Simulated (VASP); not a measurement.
# BaSr3 (Fm-3m) in VASP: further runs

BaSr3 is run at these levels: PBEsol; tasks: single point, relaxation of cell and atoms.

All numbers are computed with VASP 6.6.1; they aren't measurements. Logs are shortened: lines on timing, memory, paths and dates and some standing lists are left out, and cuts for length are marked.

## 1. The cell of the first run

It takes space group Fm-3m (No. 225, cubic). Conventional cell: a = 9.457 Å, b = 9.457 Å, c = 9.457 Å, α = 90.00°, β = 90.00°, γ = 90.00°. Within 5.4 Å of Ba (site symmetry m-3m) lie 14 Sr at 4.09 to 4.73 Å. Sr (site symmetry -43m) has 4 Ba at 4.09 Å and 10 Sr at 4.09 to 4.73 Å within 5.4 Å. Sr (site symmetry m-3m) has 8 Sr at 4.09 Å and 6 Ba at 4.73 Å within 5.4 Å.

## 2. Single point, PBEsol

Contents of INCAR:

```
SYSTEM = BaSr3
PREC = Accurate
ENCUT = 520
EDIFF = 1E-6
ISMEAR = 1
SIGMA = 0.02
LREAL = .False.
LASPH = .True.
NELM = 80
ALGO = Normal
ISIF = 2
LWAVE = .False.
LCHARG = .True.
GGA = PS
LELF = .True.
LVHAR = .True.
NBANDS = 28
```

Contents of KPOINTS:

```
regular mesh
0
Gamma
  4 4 4
  0 0 0
```

Contents of POSCAR:

```
BaSr3
1.0
    0.0000000000      4.7284034621      4.7284034621
    4.7284034621      0.0000000000      4.7284034621
    4.7284034621      4.7284034621      0.0000000000
Ba Sr
1 3
Direct
    0.0000000000      0.0000000000      0.0000000000
    0.2500000000      0.2500000000      0.2500000000
    0.7500000000      0.7500000000      0.7500000000
    0.5000000000      0.5000000000      0.5000000000
```

Potentials or basis: VASP PAW PBE potentials, release 64 (Ba_sv, Sr_sv).

Command:

```
$ cat potpaw_PBE.64/Ba_sv/POTCAR potpaw_PBE.64/Sr_sv/POTCAR > POTCAR
$ mpirun -np 1 vasp_std > vasp.out
```

OUTCAR:

```text
SYSTEM = BaSr3
   PREC = Accurate
   ENCUT = 520
   EDIFF = 1E-6
   ISMEAR = 1
   LREAL = .False.
   LASPH = .True.
   NELM = 80
   ISIF = 2
   GGA = PS

 ion  position               nearest neighbor table
   1  0.000  0.000  0.000-   3 4.09   3 4.09   3 4.09   2 4.09   2 4.09   2 4.09   3 4.09   2 4.09
                             4 4.73   4 4.73   4 4.73   4 4.73   4 4.73   4 4.73
   2  0.250  0.250  0.250-   1 4.09   1 4.09   1 4.09   4 4.09   4 4.09   4 4.09   4 4.09   1 4.09
                             3 4.73   3 4.73   3 4.73   3 4.73   3 4.73   3 4.73
   3  0.750  0.750  0.750-   4 4.09   4 4.09   4 4.09   1 4.09   1 4.09   1 4.09   4 4.09   1 4.09
                             2 4.73   2 4.73   2 4.73   2 4.73   2 4.73   2 4.73
   4  0.500  0.500  0.500-   2 4.09   2 4.09   2 4.09   3 4.09   3 4.09   3 4.09   3 4.09   2 4.09
                             1 4.73   1 4.73   1 4.73   1 4.73   1 4.73   1 4.73

  LATTYP: Found a face centered cubic cell.
 ALAT       =     9.4568069242

  Lattice vectors:

 A1 = (   0.0000000000,   4.7284034621,   4.7284034621)
 A2 = (   4.7284034621,   0.0000000000,   4.7284034621)
 A3 = (   4.7284034621,   4.7284034621,   0.0000000000)

Analysis of symmetry for initial positions (statically):
=====================================================================
 Subroutine PRICEL returns:
 Original cell was already a primitive cell.

 Routine SETGRP: Setting up the symmetry group for a
 face centered cubic supercell.

 Subroutine GETGRP returns: Found 48 space group operations
 (whereof 48 operations were pure point group operations)
 out of a pool of 48 trial point group operations.

The static configuration has the point symmetry O_h .

Analysis of symmetry for dynamics (positions and initial velocities):
=====================================================================
 Subroutine PRICEL returns:
 Original cell was already a primitive cell.

 Routine SETGRP: Setting up the symmetry group for a
 face centered cubic supercell.

 Subroutine GETGRP returns: Found 48 space group operations
 (whereof 48 operations were pure point group operations)
 out of a pool of 48 trial point group operations.

The dynamic configuration has the point symmetry O_h .

 Subroutine INISYM returns: Found 48 space group operations
 (whereof 48 operations are pure point group operations),
 and found     1 'primitive' translations

----------------------------------------------------------------------------------------

                                     Primitive cell

  volume of cell :     211.4334

  direct lattice vectors                    reciprocal lattice vectors
     0.000000000  4.728403462  4.728403462    -0.105743937  0.105743937  0.105743937
     4.728403462  0.000000000  4.728403462     0.105743937 -0.105743937  0.105743937
     4.728403462  4.728403462  0.000000000     0.105743937  0.105743937 -0.105743937

  length of vectors
     6.686972304  6.686972304  6.686972304     0.183153872  0.183153872  0.183153872

  position of ions in fractional coordinates (direct lattice)
     0.000000000  0.000000000  0.000000000
     0.250000000  0.250000000  0.250000000
     0.750000000  0.750000000  0.750000000
     0.500000000  0.500000000  0.500000000

  ion indices of the primitive-cell ions
   primitive index   ion index
                 1           1
                 2           2
                 3           3
                 4           4

----------------------------------------------------------------------------------------

 KPOINTS: regular mesh

Automatic generation of k-mesh.
 Grid dimensions read from file:
 generate k-points for:    4    4    4

 Generating k-lattice:

  Cartesian coordinates                     Fractional coordinates (reciprocal lattice)
    -0.026435984  0.026435984  0.026435984     0.250000000  0.000000000  0.000000000
     0.026435984 -0.026435984  0.026435984     0.000000000  0.250000000  0.000000000
     0.026435984  0.026435984 -0.026435984     0.000000000  0.000000000  0.250000000

  Length of vectors
     0.045788468  0.045788468  0.045788468

  Shift w.r.t. Gamma in fractional coordinates (k-lattice)
     0.000000000  0.000000000  0.000000000

 Subroutine IBZKPT returns following result:
 ===========================================

 Found      8 irreducible k-points:

 Following reciprocal coordinates:
            Coordinates               Weight
  0.000000  0.000000  0.000000      1.000000
  0.250000  0.000000  0.000000      8.000000
  0.500000  0.000000  0.000000      4.000000
  0.250000  0.250000  0.000000      6.000000
  0.500000  0.250000  0.000000     24.000000
 -0.250000  0.250000  0.000000     12.000000
  0.500000  0.500000  0.000000      3.000000
 -0.250000  0.500000  0.250000      6.000000
   k-points           NKPTS =      8   k-points in BZ     NKDIM =      8   number of bands    NBANDS=     28
   number of dos      NEDOS =    301   number of ions     NIONS =      4
   total plane-waves  NPLWV = 125000
   dimension x,y,z NGX =    50 NGY =   50 NGZ =   50
   dimension x,y,z NGXF=   100 NGYF=  100 NGZF=  100
   ions per type =               1   3
   NGX,Y,Z   is equivalent  to a cutoff of  12.43, 12.43, 12.43 a.u.
   NGXF,Y,Z  is equivalent  to a cutoff of  24.86, 24.86, 24.86 a.u.
 SYSTEM =  BaSr3
   PREC   = accura    normal or accurate (medium, high low for compatibility)
   ISTART =      0    job   : 0-new  1-cont  2-samecut
   ICHARG =      2    charge: 1-file 2-atom 10-const
   ISPIN  =      1    spin polarized calculation?
   LNONCOLLINEAR =      F non collinear calculations
   LSORBIT =      F    spin-orbit coupling
   LASPH  =      T    aspherical Exc in radial PAW
   ENCUT  =  520.0 eV  38.22 Ry    6.18 a.u.  12.43 12.43 12.43*2*pi/ulx,y,z
   NELM   =     80;   NELMIN=  2; NELMDL= -5     # of ELM steps
   EDIFF  = 0.1E-05   stopping-criterion for ELM
   LREAL  =      F    real-space projection
   EDIFFG = 0.1E-04   stopping-criterion for IOM
   NSW    =      0    number of steps for IOM
   IBRION =     -1    ionic relax: 0-MD 1-quasi-New 2-CG
   NFREE  =      0    steps in history (QN), initial steepest desc. (CG)
   ISIF   =      2    stress and relaxation
   ISYM   =      2    0-nonsym 1-usesym 2-fastsym
   POTIM  = 0.5000    time-step for ionic-motion
   TEBEG  =    0.0;   TEEND  =   0.0 temperature during run
   PSTRESS=    0.0 pullay stress
   NELECT =      40.0000    total number of electrons
   NUPDOWN=      -1.0000    fix difference up-down
   EMIN   =  10.00;   EMAX   =-10.00  energy-range for DOS
   EFERMI =   0.00;   METHOD = LEGACY
   ISMEAR =     1;   SIGMA  =   0.02  broadening in eV -4-tet -1-fermi 0-gaus
   EFERMI_NEDOS =   21; number of points for ismear=-14 and -15
   IALGO  =     38    algorithm
   IMIX   =      4    mixing-type and parameters
     AMIX     =   0.40;   BMIX     =  1.00
     AMIX_MAG =   1.60;   BMIX_MAG =  1.00
  volume/ion in A,a.u.               =      52.86       356.71
  Fermi-wavevector in a.u.,A,eV,Ry     =   0.939803  1.775971 12.017077  0.883230
  Thomas-Fermi vector in A             =   2.067152
   LORBIT       =      0    0 simple, 1 ext, 2 COOP (PROOUT), +10 PAW based schemes
   GGA     = PS    functional components
   LHFCALC =     F    Hartree Fock is set to
   AEXX    =    0.0000 exact exchange contribution
   IVDW    =     0    specifies the selected vdW correction
   LEPSILON=     F    determine dielectric tensor
   LRPA    =     F    only Hartree local field effects (RPA)
 non-spin polarized calculation
 Methfessel and Paxton  Order N= 1 SIGMA  =   0.02
  energy-cutoff  :      520.00
  volume of cell :      211.43
 maximum number of plane-waves:      5769
 NGX is ok and might be reduce to    50
   NGX = 25   NGY = 25   NGZ = 25

 number of electron      39.9999999 magnetization

 Free energy of the ion-electron system (eV)
  ---------------------------------------------------
  ext. energy  EPLUGINS =         0.00000000
  ---------------------------------------------------
  free energy    TOTEN  =        -7.65343753 eV

  energy without entropy =       -7.65289348  energy(sigma->0) =       -7.65325618

 E-fermi :   1.7460     XC(G=0):  -7.6920

 val. band max:        1.7371547819   @ k =   0.5000   0.0000   0.0000
 cond. band min:       1.7538852567   @ k =  -0.2500   0.2500   0.0000
 fundamental gap:      0.0167304748
 Fermi energy:         1.7459604594

 k-point     1 :       0.0000    0.0000    0.0000
  band No.  band energies     occupation
      1     -34.6289      2.00000
      2     -34.6169      2.00000
      3     -34.6045      2.00000
      4     -26.8872      2.00000
      5     -16.6786      2.00000
      6     -16.6786      2.00000
[... 20 lines left out ...]
     27       4.0873      0.00000
     28       4.0873      0.00000

 k-point     2 :       0.2500    0.0000    0.0000
  band No.  band energies     occupation
      1     -34.6262      2.00000
      2     -34.6174      2.00000
      3     -34.6066      2.00000
      4     -26.8873      2.00000
      5     -16.6901      2.00000
      6     -16.6901      2.00000
[... 20 lines left out ...]
     27       3.7118      0.00000
     28       3.9870      0.00000

 k-point     3 :       0.5000    0.0000    0.0000
  band No.  band energies     occupation
      1     -34.6223      2.00000
      2     -34.6185      2.00000
      3     -34.6094      2.00000
      4     -26.8874      2.00000
      5     -16.6981      2.00000
      6     -16.6981      2.00000
[... 20 lines left out ...]
     27       3.0840      0.00000
     28       3.0840      0.00000

 k-point     4 :       0.2500    0.2500    0.0000
  band No.  band energies     occupation
      1     -34.6253      2.00000
      2     -34.6174      2.00000
      3     -34.6075      2.00000
      4     -26.8873      2.00000
      5     -16.7047      2.00000
      6     -16.7047      2.00000
[... 20 lines left out ...]
     27       3.8940      0.00000
     28       4.4135      0.00000

 k-point     5 :       0.5000    0.2500    0.0000
  band No.  band energies     occupation
      1     -34.6210      2.00000
      2     -34.6182      2.00000
      3     -34.6110      2.00000
      4     -26.8874      2.00000
      5     -16.7120      2.00000
      6     -16.7070      2.00000
[... 20 lines left out ...]
     27       3.3651      0.00000
     28       3.4530      0.00000

 k-point     6 :      -0.2500    0.2500    0.0000
  band No.  band energies     occupation
      1     -34.6227      2.00000
      2     -34.6180      2.00000
      3     -34.6096      2.00000
      4     -26.8874      2.00000
      5     -16.7001      2.00000
      6     -16.6987      2.00000
[... 20 lines left out ...]
     27       3.3633      0.00000
     28       3.8712      0.00000

 k-point     7 :       0.5000    0.5000    0.0000
  band No.  band energies     occupation
      1     -34.6191      2.00000
      2     -34.6180      2.00000
      3     -34.6131      2.00000
      4     -26.8874      2.00000
      5     -16.7227      2.00000
      6     -16.7227      2.00000
[... 20 lines left out ...]
     27       3.8136      0.00000
     28       3.8138      0.00000

 k-point     8 :      -0.2500    0.5000    0.2500
  band No.  band energies     occupation
      1     -34.6185      2.00000
      2     -34.6185      2.00000
      3     -34.6131      2.00000
      4     -26.8874      2.00000
      5     -16.7210      2.00000
      6     -16.6879      2.00000
[... 20 lines left out ...]
     27       3.2714      0.00000
     28       3.3481      0.00000

------------------------ aborting loop because EDIFF is reached ----------------------------------------

  FORCE on cell =-STRESS in cart. coord.  units (eV):
  Direction    XX          YY          ZZ          XY          YZ          ZX
  --------------------------------------------------------------------------------------
  -------------------------------------------------------------------------------------
  Total        0.0317865      0.0317865      0.0317865      0.0000000      0.0000000      0.0000000
  in kB        0.2408681      0.2408681      0.2408681      0.0000000      0.0000000      0.0000000
  external PRESSURE =       0.2408681 kB  Pullay stress =       0.0000000 kB

 VOLUME and BASIS-vectors are now :
 -----------------------------------------------------------------------------
  energy-cutoff  :      520.00
  volume of cell :      211.43
      direct lattice vectors                 reciprocal lattice vectors
     0.000000000  4.728403462  4.728403462    -0.105743937  0.105743937  0.105743937
     4.728403462  0.000000000  4.728403462     0.105743937 -0.105743937  0.105743937
     4.728403462  4.728403462  0.000000000     0.105743937  0.105743937 -0.105743937

 POSITION                                       TOTAL-FORCE (eV/Angst)
 -----------------------------------------------------------------------------------
      0.00000      0.00000      0.00000        -0.000000      0.000000     -0.000000
      2.36420      2.36420      2.36420        -0.000000     -0.000000     -0.000000
      7.09261      7.09261      7.09261         0.000000      0.000000      0.000000
      4.72840      4.72840      4.72840        -0.000000      0.000000     -0.000000
 -----------------------------------------------------------------------------------
    total drift:                               -0.000000     -0.000000     -0.000000

  FREE ENERGIE OF THE ION-ELECTRON SYSTEM (eV)
  ---------------------------------------------------
  free  energy   TOTEN  =        -7.6534375331 eV

  energy  without entropy=       -7.6528934761  energy(sigma->0) =       -7.65325618
```

Wall time 86 s (1 thread of Intel Xeon 8259CL, shared host); peak memory 0.36 GiB.

What came out:

```
Free energy            : -7.6534 eV
Pressure               : 0.0 GPa
Band gap on the k mesh : zero (bands 20 and 21 overlap by 0.17 eV)
```

Caveat: the PAW data sets were made with another functional, which shifts forces and pressure a little; spin-orbit coupling is left out, which moves the levels of the heavy elements.

## 3. Relaxation of cell and atoms, PBEsol

This run uses another cell than the first one, of 57.93 Å³/atom.

Contents of INCAR:

```
SYSTEM = BaSr3
PREC     = Accurate       ! precision mode
ENCUT    = 600            ! plane-wave cutoff, eV
EDIFF    = 1E-6           ! SCF threshold, eV
ISMEAR   = 1              ! smearing method
SIGMA    = 0.02           ! smearing width, eV
LREAL    = .FALSE.        ! projectors in reciprocal space
LASPH    = .TRUE.         ! aspherical terms in the spheres
NELM     = 60             ! most SCF steps
ALGO     = Normal         ! electronic algorithm
ISIF     = 3              ! what is computed and relaxed
LWAVE    = .FALSE.        ! write WAVECAR
LCHARG   = .FALSE.        ! write CHGCAR
GGA      = PS             ! functional
IBRION   = 2              ! ionic algorithm
NSW      = 80             ! ionic steps
EDIFFG   = -0.02          ! ionic threshold
```

Contents of KPOINTS:

```
Automatic mesh
0
G
  4 4 4
  0 0 0
```

Contents of POSCAR:

```
BaSr3
1.0
    0.0000000000      4.8750287800      4.8750287800
    4.8750287800      0.0000000000      4.8750287800
    4.8750287800      4.8750287800      0.0000000000
Ba Sr
1 3
Direct
    0.0000000000      0.0000000000      0.0000000000
    0.2500000000      0.2500000000      0.2500000000
    0.7500000000      0.7500000000      0.7500000000
    0.5000000000      0.5000000000      0.5000000000
```

Potentials or basis: VASP PAW PBE potentials, release 64 (Ba_sv, Sr_sv).

Command:

```
$ cat potpaw_PBE.64/Ba_sv/POTCAR potpaw_PBE.64/Sr_sv/POTCAR > POTCAR
$ mpirun -np 1 vasp_std > vasp.out
```

It took 5 min on 1 thread of Intel Xeon 8259CL, shared host; peak memory 0.46 GiB.

Results (log left out):

```
Free energy                           : -7.6534 eV
Relaxed volume                        : 53.12 Å³/atom
Relaxed cell                          : a = 6.698 Å, b = 6.698 Å, c = 6.698 Å, α = 60.00°, β = 60.00°, γ = 60.00°
Space group after relaxing (to 0.1 Å) : Fm-3m (No. 225)
Energy gained by relaxing             : 16.8 meV/atom
Ionic steps                           : 3
Pressure after relaxing               : 0.0 GPa
Band gap on the k mesh                : zero (bands 20 and 21 overlap by 0.17 eV)
```

Step by step:
```csv
step,energy change (eV),largest force (eV/Å),pressure (GPa),volume (Å³)
1,0.0000,0.0000,-1.01,231.72
2,-0.0560,0.0000,-0.45,219.67
3,-0.0674,0.0000,-0.04,212.49
```

Final structure:
```
CELL_PARAMETERS angstrom
0.00000 4.73626 4.73626
4.73626 0.00000 4.73626
4.73626 4.73626 0.00000
ATOMIC_POSITIONS crystal
Ba 0.00000 0.00000 0.00000
Sr 0.25000 0.25000 0.25000
Sr 0.75000 0.75000 0.75000
Sr 0.50000 0.50000 0.50000
```

Levels at points of the mesh, in eV from the Fermi level:
```csv
k point,band 18,band 19,band 20,band 21,band 22,band 23
"(0.00, 0.00, 0.00)",-0.33,-0.33,0.17,0.17,0.17,0.69
"(0.50, 0.00, 0.00)",-1.93,-0.01,-0.01,0.45,0.45,0.61
"(0.50, 0.50, 0.00)",-1.48,-1.17,-0.74,0.62,0.62,1.00
```

Caveat: the PAW data sets were made with another functional, which shifts forces and pressure a little; spin-orbit coupling is left out, which moves the levels of the heavy elements.
